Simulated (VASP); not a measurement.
# BaCd2As2 (P-3m1) in VASP: single point with PBEsol

Aim: the single point of BaCd2As2 with PBEsol.

Program: VASP 6.6.1. These are calculated values, not measurements. Logs are shortened: lines on timing, memory, paths and dates and some standing lists are left out, and cuts for length are marked.

## Step 1: The cell of the first run

The structure is trigonal, space group P-3m1 (No. 164). The conventional cell has a = 4.560 Å, b = 4.560 Å, c = 7.756 Å, α = 90.00°, β = 90.00°, γ = 120.00°. Within 4.6 Å of Ba (site symmetry -3m) lie 6 As at 3.34 Å and 6 Cd at 3.90 Å and 6 Ba at 4.56 Å. Within 3.6 Å of Cd (site symmetry 3m) lie 4 As at 2.76 to 2.82 Å and 3 Cd at 3.31 Å. Within 3.6 Å of As (site symmetry 3m) lie 4 Cd at 2.76 to 2.82 Å and 3 Ba at 3.34 Å.

## Step 2: Single point, PBEsol

File INCAR:

```
SYSTEM = BaCd2As2
  PREC = Accurate
  ENCUT = 500
  EDIFF = 1E-6
  ISMEAR = -1
  SIGMA = 0.05
  LREAL = .FALSE.
  LASPH = .TRUE.
  NELM = 120
  ALGO = Normal
  ISIF = 2
  LWAVE = .FALSE.
  LCHARG = .FALSE.
  GGA = PS
  NBANDS = 30
  GGA_COMPAT = .FALSE.
```

File KPOINTS:

```
regular mesh
0
G
  4 4 3
  0 0 0
```

File POSCAR:

```
BaCd2As2
1.0
    4.5604510000      0.0000000000      0.0000000000
   -2.2802250000      3.9494660000      0.0000000000
    0.0000000000      0.0000000000      7.7562880000
Ba Cd As
1 2 2
Direct
    0.0000000000      0.0000000000      0.0000000000
    0.6666666667      0.3333333333      0.3710040000
    0.3333333333      0.6666666667      0.6289960000
    0.6666666667      0.3333333333      0.7351620000
    0.3333333333      0.6666666667      0.2648380000
```

Potentials or basis: VASP PAW PBE potentials, release 64 (Ba_sv, Cd, As).

Run with:

```
cat potpaw_PBE.64/Ba_sv/POTCAR potpaw_PBE.64/Cd/POTCAR potpaw_PBE.64/As/POTCAR > POTCAR
mpirun -np 1 vasp_std > vasp.out
```

OUTCAR:

```text
SYSTEM = BaCd2As2
   PREC = Accurate
   ENCUT = 500
   EDIFF = 1E-6
   ISMEAR = -1
   LREAL = .FALSE.
   LASPH = .TRUE.
   NELM = 120
   ISIF = 2
   GGA = PS

 ion  position               nearest neighbor table
   1  0.000  0.000  0.000-   5 3.34   4 3.34   5 3.34   4 3.34   4 3.34   5 3.34   3 3.90   2 3.90
                             3 3.90   2 3.90   3 3.90   2 3.90
   2  0.667  0.333  0.371-   5 2.76   5 2.76   5 2.76   4 2.82   3 3.31   3 3.31   3 3.31   1 3.90
                             1 3.90   1 3.90
   3  0.333  0.667  0.629-   4 2.76   4 2.76   4 2.76   5 2.82   2 3.31   2 3.31   2 3.31   1 3.90
                             1 3.90   1 3.90
   4  0.667  0.333  0.735-   3 2.76   3 2.76   3 2.76   2 2.82   1 3.34   1 3.34   1 3.34
   5  0.333  0.667  0.265-   2 2.76   2 2.76   2 2.76   3 2.82   1 3.34   1 3.34   1 3.34

  LATTYP: Found a hexagonal cell.
 ALAT       =     4.5604510000
 C/A-ratio  =     1.7007721385

  Lattice vectors:

 A1 = (   4.5604510000,   0.0000000000,   0.0000000000)
 A2 = (  -2.2802250000,   3.9494660000,   0.0000000000)
 A3 = (   0.0000000000,   0.0000000000,   7.7562880000)

Analysis of symmetry for initial positions (statically):
=====================================================================
 Subroutine PRICEL returns:
 Original cell was already a primitive cell.

 Routine SETGRP: Setting up the symmetry group for a
 hexagonal supercell.

 Subroutine GETGRP returns: Found 12 space group operations
 (whereof 12 operations were pure point group operations)
 out of a pool of 24 trial point group operations.

The static configuration has the point symmetry D_3d.

Analysis of symmetry for dynamics (positions and initial velocities):
=====================================================================
 Subroutine PRICEL returns:
 Original cell was already a primitive cell.

 Routine SETGRP: Setting up the symmetry group for a
 hexagonal supercell.

 Subroutine GETGRP returns: Found 12 space group operations
 (whereof 12 operations were pure point group operations)
 out of a pool of 24 trial point group operations.

The dynamic configuration has the point symmetry D_3d.

 Subroutine INISYM returns: Found 12 space group operations
 (whereof 12 operations are pure point group operations),
 and found     1 'primitive' translations

----------------------------------------------------------------------------------------

                                     Primitive cell

  volume of cell :     139.7012

  direct lattice vectors                    reciprocal lattice vectors
     4.560451000  0.000000000  0.000000000     0.219276558  0.126599366  0.000000000
    -2.280225000  3.949466000  0.000000000     0.000000000  0.253198787  0.000000000
     0.000000000  0.000000000  7.756288000     0.000000000  0.000000000  0.128927652

  length of vectors
     4.560451000  4.560450387  7.756288000     0.253198753  0.253198787  0.128927652

  position of ions in fractional coordinates (direct lattice)
     0.000000000  0.000000000  0.000000000
     0.666666667  0.333333333  0.371004000
     0.333333333  0.666666667  0.628996000
     0.666666667  0.333333333  0.735162000
     0.333333333  0.666666667  0.264838000

  ion indices of the primitive-cell ions
   primitive index   ion index
                 1           1
                 2           2
                 3           3
                 4           4
                 5           5

----------------------------------------------------------------------------------------

 KPOINTS: regular mesh

Automatic generation of k-mesh.
 Grid dimensions read from file:
 generate k-points for:    4    4    3

 Generating k-lattice:

  Cartesian coordinates                     Fractional coordinates (reciprocal lattice)
     0.054819140  0.031649841  0.000000000     0.250000000  0.000000000  0.000000000
     0.000000000  0.063299697  0.000000000     0.000000000  0.250000000  0.000000000
     0.000000000  0.000000000  0.042975884     0.000000000  0.000000000  0.333333333

  Length of vectors
     0.063299688  0.063299697  0.042975884

  Shift w.r.t. Gamma in fractional coordinates (k-lattice)
     0.000000000  0.000000000  0.000000000

 Subroutine IBZKPT returns following result:
 ===========================================

 Found      9 irreducible k-points:

 Following reciprocal coordinates:
            Coordinates               Weight
  0.000000  0.000000  0.000000      1.000000
  0.250000  0.000000  0.000000      6.000000
  0.500000  0.000000  0.000000      3.000000
  0.250000  0.250000  0.000000      6.000000
  0.000000  0.000000  0.333333      2.000000
  0.250000  0.000000  0.333333      6.000000
  0.000000  0.250000  0.333333      6.000000
  0.500000  0.000000  0.333333      6.000000
  0.250000  0.250000  0.333333     12.000000
   k-points           NKPTS =      9   k-points in BZ     NKDIM =      9   number of bands    NBANDS=     30
   number of dos      NEDOS =    301   number of ions     NIONS =      5
   total plane-waves  NPLWV =  77760
   dimension x,y,z NGX =    36 NGY =   36 NGZ =   60
   dimension x,y,z NGXF=    72 NGYF=   72 NGZF=  120
   ions per type =               1   2   2
   NGX,Y,Z   is equivalent  to a cutoff of  13.12, 13.12, 12.86 a.u.
   NGXF,Y,Z  is equivalent  to a cutoff of  26.25, 26.25, 25.72 a.u.
 SYSTEM =  BaCd2As2
   PREC   = accura    normal or accurate (medium, high low for compatibility)
   ISTART =      0    job   : 0-new  1-cont  2-samecut
   ICHARG =      2    charge: 1-file 2-atom 10-const
   ISPIN  =      1    spin polarized calculation?
   LNONCOLLINEAR =      F non collinear calculations
   LSORBIT =      F    spin-orbit coupling
   LASPH  =      T    aspherical Exc in radial PAW
   ENCUT  =  500.0 eV  36.75 Ry    6.06 a.u.   8.31  8.31 14.14*2*pi/ulx,y,z
   NELM   =    120;   NELMIN=  2; NELMDL= -5     # of ELM steps
   EDIFF  = 0.1E-05   stopping-criterion for ELM
   LREAL  =      F    real-space projection
   EDIFFG = 0.1E-04   stopping-criterion for IOM
   NSW    =      0    number of steps for IOM
   IBRION =     -1    ionic relax: 0-MD 1-quasi-New 2-CG
   NFREE  =      0    steps in history (QN), initial steepest desc. (CG)
   ISIF   =      2    stress and relaxation
   ISYM   =      2    0-nonsym 1-usesym 2-fastsym
   POTIM  = 0.5000    time-step for ionic-motion
   TEBEG  =    0.0;   TEEND  =   0.0 temperature during run
   PSTRESS=    0.0 pullay stress
   NELECT =      44.0000    total number of electrons
   NUPDOWN=      -1.0000    fix difference up-down
   EMIN   =  10.00;   EMAX   =-10.00  energy-range for DOS
   EFERMI =   0.00;   METHOD = LEGACY
   ISMEAR =    -1;   SIGMA  =   0.05  broadening in eV -4-tet -1-fermi 0-gaus
   EFERMI_NEDOS =   21; number of points for ismear=-14 and -15
   IALGO  =     38    algorithm
   IMIX   =      4    mixing-type and parameters
     AMIX     =   0.40;   BMIX     =  1.00
     AMIX_MAG =   1.60;   BMIX_MAG =  1.00
  volume/ion in A,a.u.               =      27.94       188.55
  Fermi-wavevector in a.u.,A,eV,Ry     =   1.113847  2.104866 16.880150  1.240656
  Thomas-Fermi vector in A             =   2.250436
   LORBIT       =      0    0 simple, 1 ext, 2 COOP (PROOUT), +10 PAW based schemes
   GGA     = PS    functional components
   LHFCALC =     F    Hartree Fock is set to
   AEXX    =    0.0000 exact exchange contribution
   IVDW    =     0    specifies the selected vdW correction
   LEPSILON=     F    determine dielectric tensor
   LRPA    =     F    only Hartree local field effects (RPA)
 non-spin polarized calculation
  energy-cutoff  :      500.00
  volume of cell :      139.70
 maximum number of plane-waves:      3556
 NGX is ok and might be reduce to    36
   NGX = 17   NGY = 17   NGZ = 29

 number of electron      44.0000003 magnetization

 Free energy of the ion-electron system (eV)
  ---------------------------------------------------
  ext. energy  EPLUGINS =         0.00000000
  ---------------------------------------------------
  free energy    TOTEN  =       -17.76856954 eV

  energy without entropy =      -17.76353664  energy(sigma->0) =      -17.76605309

 E-fermi :   2.6213     XC(G=0):  -9.5661

 val. band max:        2.5636527342   @ k =   0.0000   0.0000   0.0000
 cond. band min:       2.6464703346   @ k =   0.0000   0.0000   0.0000
 fundamental gap:      0.0828176004
 Fermi energy:         2.6213210222

 k-point     1 :       0.0000    0.0000    0.0000
  band No.  band energies     occupation
      1     -25.1790      2.00000
      2     -10.7255      2.00000
      3     -10.2744      2.00000
      4     -10.2744      2.00000
      5      -8.4096      2.00000
      6      -7.7370      2.00000
[... 22 lines left out ...]
     29       5.8530      0.00000
     30       7.0991      0.00000

 k-point     2 :       0.2500    0.0000    0.0000
  band No.  band energies     occupation
      1     -25.1663      2.00000
      2     -10.6182      2.00000
      3     -10.5426      2.00000
      4     -10.3195      2.00000
      5      -8.0873      2.00000
      6      -7.8136      2.00000
[... 22 lines left out ...]
     29       6.5348      0.00000
     30       7.4151      0.00000

 k-point     3 :       0.5000    0.0000    0.0000
  band No.  band energies     occupation
      1     -25.1536      2.00000
      2     -10.7923      2.00000
      3     -10.4670      2.00000
      4     -10.3635      2.00000
      5      -7.9907      2.00000
      6      -7.7434      2.00000
[... 22 lines left out ...]
     29       7.5885      0.00000
     30       7.7774      0.00000

 k-point     4 :       0.2500    0.2500    0.0000
  band No.  band energies     occupation
      1     -25.1536      2.00000
      2     -10.6899      2.00000
      3     -10.5079      2.00000
      4     -10.4474      2.00000
      5      -7.8731      2.00000
      6      -7.8417      2.00000
[... 121 lines left out ...]
     29       6.3151      0.00000
     30       7.4589      0.00000

 k-point     8 :       0.5000    0.0000    0.3333
  band No.  band energies     occupation
      1     -25.1536      2.00000
      2     -10.7858      2.00000
      3     -10.4679      2.00000
      4     -10.3638      2.00000
      5      -8.0311      2.00000
      6      -7.7288      2.00000
[... 22 lines left out ...]
     29       7.6149      0.00000
     30       8.3859      0.00000

 k-point     9 :       0.2500    0.2500    0.3333
  band No.  band energies     occupation
      1     -25.1536      2.00000
      2     -10.6843      2.00000
      3     -10.5086      2.00000
      4     -10.4474      2.00000
      5      -7.9233      2.00000
      6      -7.8110      2.00000
[... 22 lines left out ...]
     29       7.6429      0.00000
     30       8.1000      0.00000

------------------------ aborting loop because EDIFF is reached ----------------------------------------

  FORCE on cell =-STRESS in cart. coord.  units (eV):
  Direction    XX          YY          ZZ          XY          YZ          ZX
  --------------------------------------------------------------------------------------
  -------------------------------------------------------------------------------------
  Total       -1.3876804     -1.3876801     -1.5879805     -0.0000002      0.0000000      0.0000000
  in kB      -15.9147542    -15.9147509    -18.2119163     -0.0000020      0.0000000      0.0000000
  external PRESSURE =     -16.6804738 kB  Pullay stress =       0.0000000 kB

 VOLUME and BASIS-vectors are now :
 -----------------------------------------------------------------------------
  energy-cutoff  :      500.00
  volume of cell :      139.70
      direct lattice vectors                 reciprocal lattice vectors
     4.560451000  0.000000000  0.000000000     0.219276558  0.126599366  0.000000000
    -2.280225000  3.949466000  0.000000000     0.000000000  0.253198787  0.000000000
     0.000000000  0.000000000  7.756288000     0.000000000  0.000000000  0.128927652

 POSITION                                       TOTAL-FORCE (eV/Angst)
 -----------------------------------------------------------------------------------
      0.00000      0.00000      0.00000        -0.000000      0.000000      0.000000
      2.28023      1.31649      2.87761        -0.000000     -0.000000      0.005744
      0.00000      2.63298      4.87867         0.000000      0.000000     -0.005744
      2.28023      1.31649      5.70213         0.000000      0.000000      0.068734
      0.00000      2.63298      2.05416        -0.000000      0.000000     -0.068734
 -----------------------------------------------------------------------------------
    total drift:                               -0.000000      0.000000     -0.000000

  FREE ENERGIE OF THE ION-ELECTRON SYSTEM (eV)
  ---------------------------------------------------
  free  energy   TOTEN  =       -17.7685695395 eV

  energy  without entropy=      -17.7635366379  energy(sigma->0) =      -17.76605309
```

Wall time 40 s (1 thread of Intel Xeon 8481C, shared host); peak memory 0.27 GiB.

Results:

* Free energy: -17.7686 eV
* Pressure: -1.7 GPa
* Largest force: 0.069 eV/Å
* Band gap on the k mesh: 0.08 eV

Forces on the atoms (eV/Å):
```
Ba   0.000  0.000  0.000
Cd   0.000  0.000  0.006
Cd   0.000  0.000 -0.006
As   0.000  0.000  0.069
As   0.000  0.000 -0.069
```

Stress tensor (GPa, compression positive):
```
-1.59  0.00  0.00
 0.00 -1.59  0.00
 0.00  0.00 -1.82
```

Levels at points of the mesh, in eV from the valence-band top:
```tsv
k point	band 19	band 20	band 21	band 22	band 23	band 24	band 25	band 26
(0.00, 0.00, 0.00)	-1.19	-0.11	0.00	0.00	0.08	0.33	1.87	2.63
(0.50, 0.00, 0.00)	-1.98	-1.87	-1.81	-1.31	0.83	2.64	2.65	3.91
```

Caveat: semilocal functionals underestimate gaps, and a narrow one can read as zero; the PAW data sets were made with another functional, which shifts forces and pressure a little; spin-orbit coupling is left out, which moves the levels of the heavy elements.
